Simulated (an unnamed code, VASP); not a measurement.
## Cross-check of Si53C54 (V_Si) between VASP and the unnamed code

One calculation is typed for both programs; each brings its own data sets. How far apart do they land? Of the first pair: The structure shown is the start of the unnamed-code relaxation below; VASP solves that cell, so the two are compared at the walk's first step.

Main program and level: unnamed code; plane waves, with VASP 6.6.1 beside it; PBEsol.

### 1. The structure

The cell holds 107 atoms: 53 Si and 54 C. Cell: a = 9.237 Å, b = 9.237 Å, c = 15.108 Å, α = 90.0°, β = 90.0°, γ = 120.0°. It derives from SiC (SiC (P6_3mc)). Nearest the centre at fractional (0.667, 0.667, 0.500): C103 at 1.86 Å, C106 at 1.86 Å, C82 at 1.87 Å, C88 at 1.88 Å, Si35 at 3.04 Å, Si29 at 3.04 Å, Si26 at 3.05 Å, Si50 at 3.05 Å.

### 2. The unnamed code: relaxation, PBEsol

The unnamed code runs on its PAW soft_1 files.

The two programs are compared at the cell with which this relaxation starts, whose forces are those of its first step.

The input, input.yaml:

```yaml
crystal:
  lattice:
    - [3.07885008, 0.0, 0.0]
    - [-1.53942504, 2.66636239, 0.0]
    - [0.0, 0.0, 15.108249]
  atoms:
    - { symbol: Si, position: [0.333333, 0.666667, 0.832997] }
    - { symbol: Si, position: [0.666667, 0.333333, 0.332997] }
    - { symbol: Si, position: [0.666667, 0.333333, 0.666503] }
    - { symbol: Si, position: [0.333333, 0.666667, 0.166503] }
    - { symbol: Si, position: [0.0, 0.0, 0.499716] }
    - { symbol: Si, position: [0.0, 0.0, 0.999716] }
    - { symbol: C, position: [0.0, 0.0, 0.874371] }
    - { symbol: C, position: [0.0, 0.0, 0.374371] }
    - { symbol: C, position: [0.333333, 0.666667, 0.708005] }
    - { symbol: C, position: [0.666667, 0.333333, 0.208005] }
    - { symbol: C, position: [0.666667, 0.333333, 0.54151] }
    - { symbol: C, position: [0.333333, 0.666667, 0.04151] }
  supercell: [3, 3, 1]
  defects: [{ vacancy: 100 }]
basis:
  ecutwfc: 420
  xc_grid: 2
hamiltonian:
  xc: pbesol
  pseudopotentials: { kind: paw, paw: { folder: soft_1 }, xc_functional: pbe }
kpoints:
  mp_grid: { grid: [1, 1, 1], shift: [0.25, 0.25, 0.25] }
magnetization:
  spin_polarized: true
  initial_magnetization: 2
  spin_locking: { lock_magnetization: hard }
scf:
  occupations: { method: fixed }
  max_iter: 100
output:
  forces: true
  charged_corrections:
    epsilon: [7.09, 7.09, 7.35]
    static_epsilon: [10.43, 10.43, 10.95]
    defect_position: [0.666667, 0.666667, 0.499716]
relax:
  f_tol: 0.015
  max_steps: 60
  random_displacement: { amplitude: 0.04, seed: 6298 }
checkpoint:
  write: "../q0_M2.relax.run"
  compress: false
  write_wavefunctions: true
  write_every: 100000
```

Command:

```
$ dft run input.yaml --threads 8 --pin off --max-ram 18841MiB --backend cpu --events-out ev --progress --plain --runs-dir out
```

Numbers of over 12 decimals in the logs are rounded to 6 here.

Log:

```text
Engine: dft, aarch64-unknown-linux-gnu
Pseudopotentials: kind: paw
Pseudopotential: Si, paw, valence charge 4, recommended cutoff 420 eV (normal), soft_1/Si.paw
Pseudopotential: C, paw, valence charge 4, recommended cutoff 420 eV (normal), soft_1/C.paw
Functional definition: PBEsol
  exchange = pbesol_x
  correlation = pbesol_c
Crystal: 107 atoms, lattice volume = 1116.257 Å³
Basis set: ecut = 420 eV, 21747 PW (Γ), exchange–correlation on 128×128×216 points (8 copies of the dense FFT grid, shifted against one another)
Bands: 322, of which v1, the nominal top of the filled ones, is band 214 counted from 1 (213 counted from 0)
Symmetry: 1 space group operations
k-points: 1
Non-local potential: Si, projectors of the file, l = 0: 2, l = 1: 2, l = 2: 1
Non-local potential: C, projectors of the file, l = 0: 2, l = 1: 2, l = 2: 1
PAW form: soft (Blöchl's): semilocal exchange-correlation on the pseudo side does not see the compensation charge
PAW frozen core: Si, regenerated for the run's functional, and the local potential with it (the file was generated under x = pbe(κ = 0.804, μ = 0.219515), c = pbe(β = 0.066725))
PAW frozen core: C, regenerated for the run's functional, and the local potential with it (the file was generated under x = pbe(κ = 0.804, μ = 0.219515), c = pbe(β = 0.066725))
PAW one-centre angular grid: Si, 110 points (default); XC on 64 Gauss nodes
PAW one-centre angular grid: C, 110 points (default); XC on 64 Gauss nodes
Initial density: superposition of atomic densities (chi_scale 0.1, normalization cell)
Starting moments: Σ|m| = 2 μB on 107 of 107 sites
Initial wavefunctions: pseudopotential atomic-orbital guess
Functional: x = pbesol(κ = 0.804, μ = 0.123457), c = pbesol(β = 0.046)
SCF iter   1: F=—  HF=-46370.697774 eV  |F-HF|=—  |Δ(HF+E_count)|=         —  Δρ=7.19e-2 (↑7.16e-2 ↓7.19e-2)  dr2=2.79e2  dr2_m=3.70e-1  M=2.000 μB ∫|m|=2.038 μB  β_m=0.30  ethr=3.10e-3  ⟨swp⟩=5.0  Hψ=2192  notcnv=0  defer=208
preconditioner: auto → Resta (q_TF=auto, 2.325 Å⁻¹)  ε∞=4.2  [insulator: Δε(μ)=0.088 eV  Ē_g=12.832 eV  n_scr=244 (ndim 8)  ℏωp=23.0 eV  f_vac=0.000  ε∞_Penn≈4.2]
spin=Collinear: Resta preconditioning applied to the charge; magnetization (m = ρ↑ − ρ↓) channel mixes plain (no charge-response kernel on spin).
SCF iter   2: F=—  HF=-46308.212930 eV  |F-HF|=—  |Δ(HF+E_count)|=    6.25e1  Δρ=4.01e-2 (↑4.00e-2 ↓4.01e-2)  dr2=8.38e1  dr2_m=1.84e-1  M=2.000 μB ∫|m|=2.032 μB  β_m=0.47  ethr=3.10e-3  ⟨swp⟩=3.0  Hψ=1099  notcnv=0  defer=210
SCF iter   3: F=—  HF=-46283.271047 eV  |F-HF|=—  |Δ(HF+E_count)|=    2.49e1  Δρ=1.33e-2 (↑1.33e-2 ↓1.13e-2)  dr2=6.44e0  dr2_m=7.74e-2  M=2.000 μB ∫|m|=2.081 μB  β_m=0.60  ethr=3.10e-3  ⟨swp⟩=3.0  Hψ=889  notcnv=0  defer=211
SCF iter   4: F=—  HF=-46282.796986 eV  |F-HF|=—  |Δ(HF+E_count)|=   4.74e-1  Δρ=9.84e-3 (↑9.84e-3 ↓6.73e-3)  dr2=5.27e0  dr2_m=6.65e-2  M=2.000 μB ∫|m|=2.115 μB  β_m=0.57  ethr=1.50e-3  ⟨swp⟩=3.0  Hψ=990  notcnv=0  defer=212
SCF iter   5: F=—  HF=-46282.332831 eV  |F-HF|=—  |Δ(HF+E_count)|=   4.64e-1  Δρ=6.76e-3 (↑6.76e-3 ↓3.32e-3)  dr2=2.05e0  dr2_m=4.84e-2  M=2.000 μB ∫|m|=2.140 μB  β_m=0.53  ethr=1.23e-3  ⟨swp⟩=2.0  Hψ=446  notcnv=0  defer=205
SCF iter   6: F=—  HF=-46282.143086 eV  |F-HF|=—  |Δ(HF+E_count)|=   1.90e-1  Δρ=2.69e-3 (↑2.69e-3 ↓1.08e-3)  dr2=2.35e-1  dr2_m=1.25e-2  M=2.000 μB ∫|m|=2.146 μB  β_m=0.77  ethr=4.79e-4  ⟨swp⟩=2.0  Hψ=454  notcnv=0  defer=205
SCF iter   7: F=—  HF=-46282.166074 eV  |F-HF|=—  |Δ(HF+E_count)|=   2.30e-2  Δρ=4.24e-3 (↑4.24e-3 ↓5.83e-4)  dr2=5.37e-1  dr2_m=4.24e-2  M=2.000 μB ∫|m|=2.172 μB  β_m=0.55  ethr=5.49e-5  ⟨swp⟩=3.0  Hψ=721  notcnv=0  defer=212  recentre
SCF iter   8: F=—  HF=-46282.146937 eV  |F-HF|=—  |Δ(HF+E_count)|=   1.91e-2  Δρ=2.67e-3 (↑2.67e-3 ↓5.37e-4)  dr2=1.62e-1  dr2_m=2.05e-2  M=2.000 μB ∫|m|=2.172 μB  β_m=0.68  ethr=5.49e-5  ⟨swp⟩=2.5  Hψ=616  notcnv=0  defer=211
SCF iter   9: F=—  HF=-46282.159344 eV  |F-HF|=—  |Δ(HF+E_count)|=   1.24e-2  Δρ=3.04e-3 (↑3.04e-3 ↓4.39e-4)  dr2=2.20e-1  dr2_m=2.57e-2  M=2.000 μB ∫|m|=2.201 μB  β_m=0.84  ethr=3.78e-5  ⟨swp⟩=2.5  Hψ=610  notcnv=0  defer=209
SCF iter  10: F=—  HF=-46282.174445 eV  |F-HF|=—  |Δ(HF+E_count)|=   1.51e-2  Δρ=1.47e-3 (↑1.47e-3 ↓3.67e-4)  dr2=4.69e-2  dr2_m=6.99e-3  M=2.000 μB ∫|m|=2.224 μB  β_m=0.79  ethr=3.78e-5  ⟨swp⟩=2.5  Hψ=621  notcnv=0  defer=209
SCF iter  11: F=—  HF=-46282.182588 eV  |F-HF|=—  |Δ(HF+E_count)|=   8.14e-3  Δρ=1.10e-3 (↑1.10e-3 ↓3.55e-4)  dr2=2.15e-2  dr2_m=4.58e-3  M=2.000 μB ∫|m|=2.393 μB  β_m=0.89  ethr=1.10e-5  ⟨swp⟩=3.5  Hψ=850  notcnv=0  defer=212
SCF iter  12: F=—  HF=-46282.183156 eV  |F-HF|=—  |Δ(HF+E_count)|=   5.68e-4  Δρ=8.46e-4 (↑8.46e-4 ↓1.55e-4)  dr2=1.26e-2  dr2_m=2.31e-3  M=2.000 μB ∫|m|=2.348 μB  β_m=0.95  ethr=5.02e-6  ⟨swp⟩=2.5  Hψ=808  notcnv=0  defer=212
[...]
- { symbol: Si, position: [0.221776, 0.111791, 0.332535] }
    - { symbol: Si, position: [0.222507, 0.110878, 0.665824] }
    - { symbol: Si, position: [0.110981, 0.222367, 0.165961] }
    - { symbol: Si, position: [-0.00088922, 0.000605894, 0.498866] }
    - { symbol: Si, position: [0.000280902, -0.000250817, 0.999454] }
    - { symbol: C, position: [0.000726417, -0.000622186, 0.874282] }
    - { symbol: C, position: [-0.000155398, 0.0016271, 0.373969] }
    - { symbol: C, position: [0.111517, 0.221825, 0.707661] }
    - { symbol: C, position: [0.221893, 0.111586, 0.207668] }
    - { symbol: C, position: [0.221986, 0.111482, 0.541065] }
    - { symbol: C, position: [0.111325, 0.222111, 0.041163] }
    - { symbol: Si, position: [0.111635, 0.555067, 0.832672] }
    - { symbol: Si, position: [0.221657, 0.444757, 0.332136] }
    - { symbol: Si, position: [0.222528, 0.444345, 0.666033] }
    - { symbol: Si, position: [0.111001, 0.555759, 0.166038] }
    - { symbol: Si, position: [-0.000136887, 0.333572, 0.499055] }
    - { symbol: Si, position: [0.000413402, 0.333031, 0.999321] }
    - { symbol: C, position: [0.000746933, 0.332630, 0.874097] }
    - { symbol: C, position: [-0.000681902, 0.334120, 0.373863] }
    - { symbol: C, position: [0.111523, 0.555160, 0.707753] }
    - { symbol: C, position: [0.221804, 0.444715, 0.207503] }
    - { symbol: C, position: [0.221504, 0.444090, 0.541179] }
    - { symbol: C, position: [0.111365, 0.555429, 0.041222] }
    - { symbol: Si, position: [0.111782, 0.888474, 0.833142] }
    - { symbol: Si, position: [0.221424, 0.778442, 0.332464] }
    - { symbol: Si, position: [0.222432, 0.777533, 0.666130] }
    - { symbol: Si, position: [0.111202, 0.889303, 0.166146] }
    - { symbol: Si, position: [-0.00303938, 0.664389, 0.498421] }
    - { symbol: Si, position: [0.000322688, 0.666275, 0.999529] }
    - { symbol: C, position: [0.000756577, 0.665916, 0.874359] }
    - { symbol: C, position: [-0.000685563, 0.667030, 0.373879] }
    - { symbol: C, position: [0.112303, 0.888871, 0.708470] }
    - { symbol: C, position: [0.221766, 0.778242, 0.207638] }
    - { symbol: C, position: [0.222359, 0.778103, 0.541180] }
    - { symbol: C, position: [0.111216, 0.888828, 0.041216] }
    - { symbol: Si, position: [0.444801, 0.221466, 0.833151] }
    - { symbol: Si, position: [0.555066, 0.112129, 0.332492] }
    - { symbol: Si, position: [0.555849, 0.110976, 0.666138] }
    - { symbol: Si, position: [0.444158, 0.222316, 0.166063] }
    - { symbol: Si, position: [0.332817, 0.000702008, 0.499150] }
    - { symbol: Si, position: [0.333713, -0.000233792, 0.999576] }
    - { symbol: C, position: [0.333938, -0.000947376, 0.874569] }
    - { symbol: C, position: [0.332678, 0.00083586, 0.373958] }
    - { symbol: C, position: [0.444428, 0.220974, 0.708488] }
    - { symbol: C, position: [0.555156, 0.111685, 0.207638] }
    - { symbol: C, position: [0.555420, 0.111236, 0.541186] }
    - { symbol: C, position: [0.444631, 0.222067, 0.041237] }
    - { symbol: Si, position: [0.444902, 0.554975, 0.832968] }
[...]
- { symbol: Si, position: [0.777440, 0.555782, 0.166449] }
    - { symbol: Si, position: [0.669024, 0.336613, 0.498451] }
    - { symbol: Si, position: [0.667101, 0.333026, 0.999511] }
[...]
- { symbol: C, position: [0.889386, 0.444115, 0.541322] }
    - { symbol: C, position: [0.777967, 0.555409, 0.041422] }
    - { symbol: Si, position: [0.778308, 0.888412, 0.832964] }
    - { symbol: Si, position: [0.889099, 0.779107, 0.333896] }
    - { symbol: Si, position: [0.887927, 0.776758, 0.666814] }
    - { symbol: Si, position: [0.777363, 0.888830, 0.166410] }
    - { symbol: Si, position: [0.667061, 0.666333, 0.999583] }
    - { symbol: C, position: [0.667400, 0.665944, 0.874368] }
    - { symbol: C, position: [0.665257, 0.668405, 0.363834] }
    - { symbol: C, position: [0.778415, 0.888757, 0.708185] }
    - { symbol: C, position: [0.888946, 0.778394, 0.207691] }
    - { symbol: C, position: [0.909412, 0.788535, 0.545419] }
    - { symbol: C, position: [0.777955, 0.888741, 0.041380] }
```

Run time: 3.7 min. Hardware: 8 threads of Arm Neoverse V1, shared host; peak memory 3.8 GiB.

Reading the cycles: dr2 is the Hartree energy of the density residual (eV), the measure of convergence; HF is the Harris–Foulkes estimate of the energy, which meets the free energy F at convergence.

### 3. VASP: single point, PBEsol, start cell, pair 1

The same cell, functional and mesh now go to VASP, with its own data sets.

Lines of VASP's logs that name or quote its potential files are left out.

The input, INCAR:

```
SYSTEM = Si53C54
PREC = Accurate
ENCUT = 520
EDIFF = 1E-06
NELM = 200
ISMEAR = 0
SIGMA = 0.01
LREAL = Auto
ALGO = Normal
GGA = PS
NBANDS = 288
ISPIN = 2
MAGMOM = 0 -0 -0 -0 0 -0 0 0 0 0 -0 0 0 -0 -0 0 -0 0 0 -0 -0 0 -0 0 -0 0 0 -0 0 -0 -0 0 -0 0 0 0 0 0 0 0 0 0 -0 -0 0 -0 -0 0 -0 0 0 -0 0 0 0 -0 0 0.04 0 0 0 0 0 -0 0 0 0 0.03 0 0.01 0.01 0.01 0 0.03 0 0.01 0 -0 0 0 0.03 0.31 0 0 0 -0.01 0.03 -0.13 0.01 0 0 0 -0 -0 0 0 0 0 0 0 0 0 0.34 0 0.03 0.31 0
LORBIT = 11
LWAVE = .FALSE.
LCHARG = .FALSE.
ISIF = 2
ISYM = 0
NUPDOWN = 2
LASPH = .TRUE.
GGA_COMPAT = .FALSE.
NCORE = 2
```

The input, POSCAR:

```
Si53C54
1.0
    9.2365502480      0.0000000000      0.0000000000
   -4.6182751240      7.9990871581      0.0000000000
    0.0000000000      0.0000000000     15.1082489966
Si C
53 54
Direct
    0.1072505772      0.2215182764      0.8345035221
    0.2211672197      0.1145644474      0.3321169118
    0.2254872075      0.1156606975      0.6655860651
[... 1 atom line left out ...]
    0.0039171280      0.0017952048      0.5013586950
[... 2 atom lines left out ...]
    0.2214690886      0.4455750925      0.3305471733
    0.2234355379      0.4437337573      0.6689419139
[... 1 atom line left out ...]
    0.9997137892      0.3299466486      0.4979682954
[... 5 atom lines left out ...]
    0.9967026081      0.6635235865      0.5014843217
[... 8 atom lines left out ...]
    0.5551133833      0.4439949121      0.3356304891
    0.5564132899      0.4489245996      0.6673208790
[... 1 atom line left out ...]
    0.3370013918      0.3381083299      0.4997881622
[... 2 atom lines left out ...]
    0.5532457664      0.7798039797      0.3316810572
    0.5594625014      0.7816928202      0.6653660528
[... 1 atom line left out ...]
    0.3373298677      0.6661100066      0.5000202209
[... 2 atom lines left out ...]
    0.8875525152      0.1104443523      0.3304457718
    0.8874485041      0.1143803014      0.6671955170
[... 1 atom line left out ...]
    0.6696560029      0.0040329602      0.5011639669
[... 2 atom lines left out ...]
    0.8934850947      0.4482177690      0.3335208469
    0.8849837743      0.4418056623      0.6681025711
[... 1 atom line left out ...]
    0.6690943095      0.3308142476      0.4993296048
[... 2 atom lines left out ...]
    0.8840407747      0.7759165361      0.3335469253
    0.8899169061      0.7740565739      0.6664067426
[... 3 atom lines left out ...]
    0.0040696270      0.0023318911      0.3728432727
[... 2 atom lines left out ...]
    0.2203138140      0.1141070202      0.5411139307
[... 5 atom lines left out ...]
    0.2180464523      0.4447292459      0.5416429132
[... 2 atom lines left out ...]
    0.9975330236      0.6659158595      0.3720869971
    0.1081657550      0.8871568542      0.7058713424
[... 1 atom line left out ...]
    0.2203624967      0.7730142050      0.5422495355
[... 3 atom lines left out ...]
    0.4444654190      0.2207034334      0.7055280200
[... 1 atom line left out ...]
    0.5585494883      0.1160299896      0.5418570346
[... 2 atom lines left out ...]
    0.3374050707      0.3329939964      0.3748746795
    0.4430300501      0.5511151351      0.7068915135
    0.5598392674      0.4487843336      0.2077600787
    0.5531453885      0.4470277582      0.5416404642
[... 2 atom lines left out ...]
    0.3378787729      0.6680429772      0.3734130938
    0.4470165087      0.8921242961      0.7099375978
    0.5520376849      0.7780802830      0.2066077942
    0.5583587206      0.7786953532      0.5436823951
[... 2 atom lines left out ...]
    0.6622593955      0.9980163987      0.3731273559
[... 2 atom lines left out ...]
    0.8880932871      0.1064545220      0.5417406082
[... 2 atom lines left out ...]
    0.6656235982      0.3329259886      0.3717825938
    0.7749177002      0.5536686765      0.7058512209
[... 1 atom line left out ...]
    0.8858526834      0.4453374403      0.5400091699
[... 2 atom lines left out ...]
    0.6672373441      0.6688963246      0.3767173152
    0.7783249118      0.8926369796      0.7064513566
    0.8877635746      0.7779033879      0.2054598783
    0.8876376665      0.7758565293      0.5390721322
    0.7740385684      0.8875305219      0.0397801228
```

The input, KPOINTS:

```
Points of the shifted mesh
1
Reciprocal
 0.2500000000  0.2500000000  0.2500000000 1
```

Potentials, in the order of the species: Si and C (PBE family, release 64).

Command:

```
$ mpirun -np 8 vasp_std
```

Log:

```text
[banner, memory and clock lines left out]
running    8 mpi-ranks, on    1 nodes
[...]
|                                                                             |
|               ----> ADVICE to this user running VASP <----                  |
|                                                                             |
|     You enforced a specific xc type in the INCAR file but a different       |
|     [... a line on the potential file left out ...]
|     I HOPE YOU KNOW WHAT YOU ARE DOING!                                     |
|                                                                             |

 LDA part: xc-table for (Slater+PW92), standard interpolation
 POSCAR, INCAR and KPOINTS ok, starting setup
[...]
entering main loop
       N       E                     dE             d eps       ncg     rms          rms(c)
DAV:   1     0.127910657266E+04    0.12791E+04   -0.19477E+05  1152   0.134E+03
DAV:   2    -0.787249286391E+03   -0.20664E+04   -0.19605E+04  1408   0.239E+02
DAV:   3    -0.935098311079E+03   -0.14785E+03   -0.14619E+03  1400   0.604E+01
DAV:   4    -0.938662257260E+03   -0.35639E+01   -0.35482E+01  1392   0.101E+01
[...]
DAV:  20    -0.847116385558E+03   -0.85796E-05   -0.24293E-05  1408   0.919E-03    0.152E-02
DAV:  21    -0.847116390313E+03   -0.47547E-05   -0.10194E-05  1376   0.510E-03    0.963E-03
DAV:  22    -0.847116391031E+03   -0.71748E-06   -0.21037E-06   912   0.302E-03
   1 F= -.84711639E+03 E0= -.84711639E+03  d E =-.168012E-16  mag=     1.9993
```

OUTCAR, selected parts (step 3):

```text
  FREE ENERGIE OF THE ION-ELECTRON SYSTEM (eV)
  ---------------------------------------------------
  free  energy   TOTEN  =      -847.1163910306 eV

  energy  without entropy=     -847.1163910306  energy(sigma->0) =     -847.11639103

 magnetization (x)
# of ion       s       p       d       tot
------------------------------------------
    1        0.000   0.000   0.000   0.000
    2       -0.000  -0.001   0.000  -0.001
    3       -0.000  -0.001   0.000  -0.001
    4       -0.000  -0.000   0.000  -0.000
    5        0.001   0.002   0.000   0.003
    6       -0.000  -0.000   0.000  -0.000
    7        0.000   0.000   0.000   0.000
    8       -0.000  -0.000   0.000  -0.000
    9        0.000   0.000   0.000   0.000
   10       -0.000   0.000   0.000  -0.000
   11       -0.000  -0.000   0.000  -0.000
   12       -0.000   0.000   0.000   0.000
   13        0.001   0.003   0.000   0.004
[...]
--------------------------------------------------
tot          0.133   0.866   0.000   0.999
```

The run ends at a pressure of 0.15 GPa, with forces up to 2.5 eV/Å.

### 4. Comparison

Known differences besides the potentials themselves: VASP starts from the moments at which the unnamed code ended; fixed occupations in the unnamed code, narrow Gaussian smearing in VASP; the cutoff is 420 eV in the unnamed code and 520 eV in VASP (PREC = Accurate, projectors in real space); the unnamed code makes its cores anew for this functional, VASP keeps those of its PBE data sets. Total energies have different zeros and are not compared.

Forces on 8 of the 107 atoms, those with the largest forces and the largest differences (eV/Å; atoms numbered as in POSCAR):

| atom | unnamed code x, y, z | VASP x, y, z |
| --- | --- | --- |
| Si5 | -1.050, -1.122, -1.146 | -1.053, -1.120, -1.150 |
| Si8 | 1.152, -0.030, 1.488 | 1.151, -0.035, 1.490 |
| Si31 | 1.106, -0.529, 1.600 | 1.108, -0.530, 1.601 |
| Si47 | -1.290, 1.938, -1.000 | -1.294, 1.935, -0.997 |
| Si51 | -1.522, 0.492, -1.302 | -1.526, 0.492, -1.300 |
| C82 | 0.897, -1.387, 0.853 | 0.907, -1.375, 0.844 |
| C88 | -1.194, 0.731, -0.519 | -1.182, 0.718, -0.529 |
| C106 | 0.991, 1.067, 1.404 | 0.973, 1.058, 1.404 |

The forces differ by 4.0 meV/Å r.m.s., which is 0.6 % of the r.m.s. force of 0.729 eV/Å (both taken over all components). Moments aren't recorded for both runs of this pair, so they may hold unlike magnetic states.

### 5. The unnamed code: relaxation, PBEsol

This run makes the geometry at which the two programs are then compared.

The structure compared here is the end of the unnamed-code relaxation.

This is the run of step 2 again, met here at its other cell.

[end of part 1 of 2]

[Lines on the potential files, build, host, timing and source positions are cut from VASP's logs without a mark.]

[Logs are printed without paths, hosts, clocks, repeated set-up lines and the standing remarks that a program may print on its own settings, such as how far it seeks lower states.]

[Hosts, paths, dates, database ids (printed as entryN), source tags and the programs' standing remarks are cut or masked in the printed files.]

[VASP runs that did not converge can be left out without a line of their own.]
